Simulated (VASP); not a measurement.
```
Ta
1.0
   -1.65973     1.65973     1.65973
    1.65973    -1.65973     1.65973
    1.65973     1.65973    -1.65973
Ta
1
Direct
  0.00000   0.00000   0.00000
```

Level of theory: PBE GGA, VASP's PBE PAW potentials (set 64) (plane waves; VASP). Numerical set-up: 530 eV cut-off, 14×14×14 Γ-centred mesh, first-order Methfessel-Paxton smearing of 0.10 eV, potentials Ta_pv.

Finite-difference elastic constants of metals are sensitive to mesh and smearing; shear constants can be off by tens of GPa.

**Question.** Give the elastic stiffness tensor with the ions relaxed (GPa, in the frame of the cell).

**Answer.** 
```csv
,xx,yy,zz,yz,xz,xy
xx,279,170,170,0.0,0.0,0.0
yy,170,279,170,0.0,0.0,0.0
zz,170,170,279,0.0,0.0,0.0
yz,0.0,0.0,0.0,96.9,0.0,0.0
xz,0.0,0.0,0.0,0.0,96.9,0.0
xy,0.0,0.0,0.0,0.0,0.0,96.9
```

**Question.** What does the run give for the Hill bulk modulus, Hill shear modulus, Young's modulus, Poisson's ratio?

**Answer.** 
```yaml
hill_bulk_modulus: 206 GPa
hill_shear_modulus: 77.0 GPa
Young's modulus: 2050 kbar
Poisson's ratio: 0.334
```

Measured: C11 266 GPa at 0 K (computed value off by +4.8 %), C12 158 GPa at 0 K (computed value off by +7.3 %), C44 87.4 GPa at 0 K (computed value off by +10.8 %), as given by Rui Wang et al., Physical Review Materials (2022), arXiv:2209.12322 [extrapolated to 0 K; zero-point effects included].

The compound is Ta in the bcc structure. It was relaxed first.
